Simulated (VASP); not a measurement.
# K2Au2F7 (a cell with a defect): single point with PBE

K2Au2F7 (a cell with a defect):

```xyz
11
Lattice="0.0000 5.9434 0.0000 5.9434 0.0000 0.0000 2.9717 2.9717 -5.6458" Properties=species:S:1:pos:R:3 pbc="T T T"
F     4.9439    3.9225   -4.2727
F     7.8255    4.8454   -4.4799
F     6.9001    7.9076   -4.2690
F     3.9921    4.9714   -1.3447
F     4.0141    1.0325   -4.0690
F     2.0139    1.0093   -1.3483
F     1.0686    4.0287   -1.3528
K     2.9274    3.0277   -2.8652
K     6.0095    5.8884   -2.8636
Au    0.0353    2.9935   -0.0194
Au    2.9636   -0.0180    0.0116
```

```
Program             : VASP 6.6.1
Task                : single point
Functional          : PBE
Potentials or basis : VASP PAW PBE potentials, release 64 (F, K_sv, Au)
Cutoff              : 520 eV
k mesh              : 3 × 3 × 3
Occupations         : gaussian, width 0.1 eV
Spin                : no spin polarisation
```

* Pressure: 2.8 GPa
* Largest force: 0.105 eV/Å
* Band gap on the k mesh: none (metal or under the smearing width)

Forces in eV/Å, atoms in the order of the input:
```
F   -0.050  0.055  0.071
F   -0.047 -0.054  0.042
F    0.057 -0.051  0.072
F    0.058 -0.045 -0.069
F    0.000 -0.002 -0.004
F   -0.049  0.058 -0.071
F    0.049  0.045 -0.057
K    0.003  0.004  0.006
K    0.002  0.003  0.006
Au  -0.010  0.003  0.006
Au  -0.012 -0.016 -0.002
```

Stress tensor (GPa, compression positive):
```
 2.90  0.09 -0.30
 0.09  2.90 -0.31
-0.30 -0.31  2.67
```

Levels at points of the mesh, in eV from the Fermi level:
| k point | band 42 | band 43 | band 44 | band 45 | band 46 | band 47 |
| --- | --- | --- | --- | --- | --- | --- |
| (0.00, 0.00, 0.00) | -1.09 | -0.98 | -0.84 | -0.05 | 1.17 | 3.14 |

Wall time 4.6 min on 1 thread of Intel(R) Xeon(R) Platinum 8488C (Sapphire Rapids) (shared host), peak memory 0.42 GiB.

Caveat: the k mesh is coarse (spacing up to 0.40 Å⁻¹), so the values aren't converged; an odd number of electrons without spin polarisation forces a metal; a magnetic or distorted state may lie lower. The run has no spin-orbit coupling, so splittings on Au are missing.
